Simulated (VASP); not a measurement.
# BaScO3 (Pm-3m) in VASP: notebook, part 2 of 2

VASP 6.6.1. Earlier steps stand in the parts before.

## Step 5: Relaxation of cell and atoms, PBEsol+D3(BJ)

This run uses another cell than the first one, of 15.03 Å³/atom.

INCAR reads:

```
PREC     = Accurate       # precision mode
ENCUT    = 600            # plane-wave cutoff, eV
EDIFF    = 1E-6           # SCF threshold, eV
ISMEAR   = 1              # smearing method
SIGMA    = 0.1            # smearing width, eV
LREAL    = False          # projectors in reciprocal space
LASPH    = True           # aspherical terms in the spheres
NELM     = 80             # most SCF steps
ALGO     = Normal         # electronic algorithm
ISIF     = 3              # what is computed and relaxed
LWAVE    = False          # write WAVECAR
LCHARG   = False          # write CHGCAR
GGA      = PS             # functional
IVDW     = 12             # dispersion correction
IBRION   = 2              # ionic algorithm
NSW      = 80             # ionic steps
EDIFFG   = -0.01          # ionic threshold
```

KPOINTS reads:

```
Automatic mesh
0
Gamma
  6 6 6
```

POSCAR reads:

```
BaScO3
1.0
    4.2196970000      0.0000000000      0.0000000000
    0.0000000000      4.2196970000      0.0000000000
    0.0000000000      0.0000000000      4.2196970000
Ba Sc O
1 1 3
Direct
    0.0000000000      0.0000000000      0.0000000000
    0.5000000000      0.5000000000      0.5000000000
    0.5000000000      0.5000000000      0.0000000000
    0.0000000000      0.5000000000      0.5000000000
    0.5000000000      0.0000000000      0.5000000000
```

Launch:

```
> cat potpaw_PBE.64/Ba_sv/POTCAR potpaw_PBE.64/Sc_sv/POTCAR potpaw_PBE.64/O/POTCAR > POTCAR
> mpirun -np 1 vasp_std > vasp.out
```

Run time: 2.9 min. Hardware: 1 thread of Intel Xeon 8259CL, shared host; peak memory 0.25 GiB.

Results (log left out):

```
Free energy                           : -39.7403 eV
Relaxed volume                        : 14.08 Å³/atom
Relaxed cell                          : a = 4.129 Å, b = 4.129 Å, c = 4.129 Å, α = 90.00°, β = 90.00°, γ = 90.00°
Space group after relaxing (to 0.1 Å) : Pm-3m (No. 221)
Energy gained by relaxing             : 23.5 meV/atom
Ionic steps                           : 3
Pressure after relaxing               : 0.0 GPa
Band gap on the k mesh                : zero (an odd number of electrons rules out a gap without spin polarisation)
Dispersion energy per atom            : -0.236 eV
```

Step by step:
```csv
step,energy change (eV),largest force (eV/Å),pressure (GPa),volume (Å³)
1,0.0000,0.0000,-7.49,75.14
2,-0.0736,0.0000,5.52,67.75
3,-0.1175,0.0000,-0.02,70.40
```

Final structure:
```yaml
crystal:
  lattice:
    - [4.12920, 0.00000, 0.00000]
    - [0.00000, 4.12920, 0.00000]
    - [0.00000, 0.00000, 4.12920]
  atoms:
    - { symbol: Ba, position: [0.00000, 0.00000, 0.00000] }
    - { symbol: Sc, position: [0.50000, 0.50000, 0.50000] }
    - { symbol: O, position: [0.50000, 0.50000, 0.00000] }
    - { symbol: O, position: [0.00000, 0.50000, 0.50000] }
    - { symbol: O, position: [0.50000, 0.00000, 0.50000] }
```

Levels at points of the mesh, in eV from the Fermi level:
```csv
k point,band 15,band 16,band 17,band 18,band 19,band 20,band 21,band 22,band 23
"(0.00, 0.00, 0.00)",-0.68,-0.68,-0.68,0.26,0.26,0.26,4.54,4.54,4.54
"(0.50, 0.00, 0.00)",-1.53,-1.42,-1.15,-1.15,-0.09,-0.09,5.01,6.44,6.44
"(0.50, 0.50, 0.00)",-1.88,-1.88,-0.67,-0.59,-0.59,0.19,6.40,6.40,6.95
"(0.50, 0.50, 0.50)",-1.83,-1.83,-1.83,0.27,0.27,0.27,6.64,6.64,6.64
```

Caveat: the PAW data sets were made with another functional, which shifts forces and pressure a little; spin-orbit coupling is left out, which moves the levels of the heavy elements; an odd number of electrons without spin polarisation forces a metal; a magnetic or distorted state may lie lower.

## Step 6: Relaxation of cell and atoms, PBEsol

This run uses another cell than the first one, of 15.03 Å³/atom.

INCAR reads:

```
PREC = Accurate
ENCUT = 600
EDIFF = 1E-7
ISMEAR = 1
SIGMA = 0.1
LREAL = False
LASPH = True
NELM = 60
ALGO = Normal
ISIF = 3
LWAVE = False
LCHARG = False
GGA = PS
IBRION = 2
NSW = 80
EDIFFG = -0.01
```

KPOINTS reads:

```
regular mesh
0
Gamma
  6 6 6
```

POSCAR is that of step 5.

Potentials or basis: VASP PAW PBE potentials, release 64 (Ba_sv, Sc_sv, O).

Launch:

```
> cat potpaw_PBE.64/Ba_sv/POTCAR potpaw_PBE.64/Sc_sv/POTCAR potpaw_PBE.64/O/POTCAR > POTCAR
> mpirun -np 1 vasp_std > vasp.out
```

Run time: 3.5 min. Hardware: 1 thread of Intel Xeon 8259CL, shared host; peak memory 0.25 GiB.

It converged, with:

| Item | Value |
| --- | --- |
| Free energy | -38.5756 eV |
| Relaxed volume | 14.38 Å³/atom |
| Relaxed cell | a = 4.159 Å, b = 4.159 Å, c = 4.159 Å, α = 90.00°, β = 90.00°, γ = 90.00° |
| Space group after relaxing (to 0.1 Å) | Pm-3m (No. 221) |
| Energy gained by relaxing | 10.5 meV/atom |
| Ionic steps | 3 |
| Pressure after relaxing | 0.0 GPa |
| Band gap on the k mesh | zero (an odd number of electrons rules out a gap without spin polarisation) |

Step by step:
```csv
step,energy change (eV),largest force (eV/Å),pressure (GPa),volume (Å³)
1,0.0000,0.0000,-5.03,75.14
2,-0.0343,0.0000,3.36,70.12
3,-0.0527,0.0000,-0.01,71.91
```

Final structure:
```xyz
5
Lattice="4.1585 0.0000 0.0000 0.0000 4.1585 0.0000 0.0000 0.0000 4.1585" Properties=species:S:1:pos:R:3 pbc="T T T"
Ba    0.0000    0.0000    0.0000
Sc    2.0793    2.0793    2.0793
O     2.0793    2.0793    0.0000
O     0.0000    2.0793    2.0793
O     2.0793    0.0000    2.0793
```

Levels at points of the mesh, in eV from the Fermi level:
```
           k point  band 17  band 18  band 19  band 20  band 21  band 22
(0.00, 0.00, 0.00)    -0.66     0.24     0.24     0.24     4.50     4.50
(0.50, 0.00, 0.00)    -1.13    -1.13    -0.10    -0.10     4.95     6.32
(0.50, 0.50, 0.00)    -0.70    -0.60    -0.60     0.19     6.29     6.29
(0.50, 0.50, 0.50)    -1.83     0.27     0.27     0.27     6.55     6.55
```

Caveat: the PAW data sets were made with another functional, which shifts forces and pressure a little; spin-orbit coupling is left out, which moves the levels of the heavy elements; an odd number of electrons without spin polarisation forces a metal; a magnetic or distorted state may lie lower.

## Step 7: Relaxation of cell and atoms, BLYP+D3(BJ)

This run uses another cell than the first one, of 15.03 Å³/atom.

INCAR reads:

```
SYSTEM = BaScO3
PREC     = Accurate       ! precision mode
ENCUT    = 600            ! plane-wave cutoff, eV
EDIFF    = 1E-6           ! SCF threshold, eV
ISMEAR   = 1              ! smearing method
SIGMA    = 0.1            ! smearing width, eV
LREAL    = .FALSE.        ! projectors in reciprocal space
LASPH    = .TRUE.         ! aspherical terms in the spheres
NELM     = 60             ! most SCF steps
ALGO     = Normal         ! electronic algorithm
ISIF     = 3              ! what is computed and relaxed
LWAVE    = .FALSE.        ! write WAVECAR
LCHARG   = .FALSE.        ! write CHGCAR
GGA      = B5             ! functional
ALDAX    = 1.0          
AGGAX    = 1.0          
AGGAC    = 1.0          
ALDAC    = 0.0          
IVDW     = 12             ! dispersion correction
VDW_S6   = 1.0          
VDW_S8   = 2.6996       
VDW_A1   = 0.4298       
VDW_A2   = 4.2359       
IBRION   = 2              ! ionic algorithm
NSW      = 80             ! ionic steps
EDIFFG   = -0.01          ! ionic threshold
```

KPOINTS reads:

```
regular mesh
0
G
  6 6 6
  0 0 0
```

POSCAR is that of step 6.

Launch:

```
> cat potpaw_PBE.64/Ba_sv/POTCAR potpaw_PBE.64/Sc_sv/POTCAR potpaw_PBE.64/O/POTCAR > POTCAR
> mpirun -np 1 vasp_std > vasp.out
```

Run time: 4 min. Hardware: 1 thread of Intel Xeon 8259CL, shared host; peak memory 0.25 GiB.

It converged, with:

```yaml
Free_energy: -37.9961 eV
Relaxed_volume: 14.79 Å³/atom
Relaxed_cell: a = 4.197 Å, b = 4.197 Å, c = 4.197 Å, α = 90.00°, β = 90.00°, γ = 90.00°
Space_group_after_relaxing_to_0.1_Å: Pm-3m (No. 221)
Energy_gained_by_relaxing: 1.4 meV/atom
Ionic_steps: 3
Pressure_after_relaxing: 0.0 GPa
Band_gap_on_the_k_mesh: zero (an odd number of electrons rules out a gap without spin polarisation)
Dispersion_energy_per_atom: -0.520 eV
```

Step by step:
| step | energy change (eV) | largest force (eV/Å) | pressure (GPa) | volume (Å³) |
| --- | --- | --- | --- | --- |
| 1 | 0.0000 | 0.0000 | -1.92 | 75.14 |
| 2 | -0.0044 | 0.0000 | 1.20 | 73.20 |
| 3 | -0.0072 | 0.0000 | -0.03 | 73.94 |

Final structure:
```
Ba Sc O
1.0
     4.19713    0.00000    0.00000
     0.00000    4.19713    0.00000
     0.00000    0.00000    4.19713
Ba Sc O
1 1 3
Cartesian
  0.0000 0.0000 0.0000
  2.0986 2.0986 2.0986
  2.0986 2.0986 0.0000
  0.0000 2.0986 2.0986
  2.0986 0.0000 2.0986
```

Levels at points of the mesh, in eV from the Fermi level:
| k point | band 15 | band 16 | band 17 | band 18 | band 19 | band 20 | band 21 | band 22 | band 23 |
| --- | --- | --- | --- | --- | --- | --- | --- | --- | --- |
| (0.00, 0.00, 0.00) | -0.60 | -0.60 | -0.60 | 0.20 | 0.20 | 0.20 | 4.53 | 4.53 | 4.53 |
| (0.50, 0.00, 0.00) | -1.39 | -1.23 | -1.05 | -1.05 | -0.13 | -0.13 | 4.91 | 6.13 | 6.13 |
| (0.50, 0.50, 0.00) | -1.66 | -1.66 | -0.70 | -0.58 | -0.58 | 0.18 | 6.10 | 6.10 | 6.65 |
| (0.50, 0.50, 0.50) | -1.77 | -1.77 | -1.77 | 0.26 | 0.26 | 0.26 | 6.64 | 6.64 | 6.64 |

Caveat: the PAW data sets were made with another functional, which shifts forces and pressure a little; spin-orbit coupling is left out, which moves the levels of the heavy elements; an odd number of electrons without spin polarisation forces a metal; a magnetic or distorted state may lie lower.

## Step 8: Summary

```csv
task,level,cell,cutoff (eV),gap on the mesh (eV),pressure (GPa),relaxed volume (Å³/atom)
single point,PBEsol+D3(BJ),"a = 4.114 Å, 5 atoms",520,none,1.6,-
single point,PBEsol,"a = 4.144 Å, 5 atoms",520,none,1.5,-
single point,BLYP+D3(BJ),"a = 4.182 Å, 5 atoms",520,none,1.3,-
relaxation of cell and atoms,PBEsol+D3(BJ),"relaxed from a = 4.220 Å, 5 atoms",600,none,0.0,14.08
relaxation of cell and atoms,PBEsol,"relaxed from a = 4.220 Å, 5 atoms",600,none,0.0,14.38
relaxation of cell and atoms,BLYP+D3(BJ),"relaxed from a = 4.220 Å, 5 atoms",600,none,0.0,14.79
```

Alike in all rows: potentials or basis VASP PAW PBE potentials, release 64 (Ba_sv, Sc_sv, O); no spin polarisation; k mesh 6 × 6 × 6; smearing methfessel-paxton 0.1 eV.

Caveats: the PAW data sets were made with another functional, which shifts forces and pressure a little; spin-orbit coupling is left out, which moves the levels of the heavy elements; an odd number of electrons without spin polarisation forces a metal; a magnetic or distorted state may lie lower.

Total energies depend on the potentials used, so only differences within one code and one set of settings carry meaning.
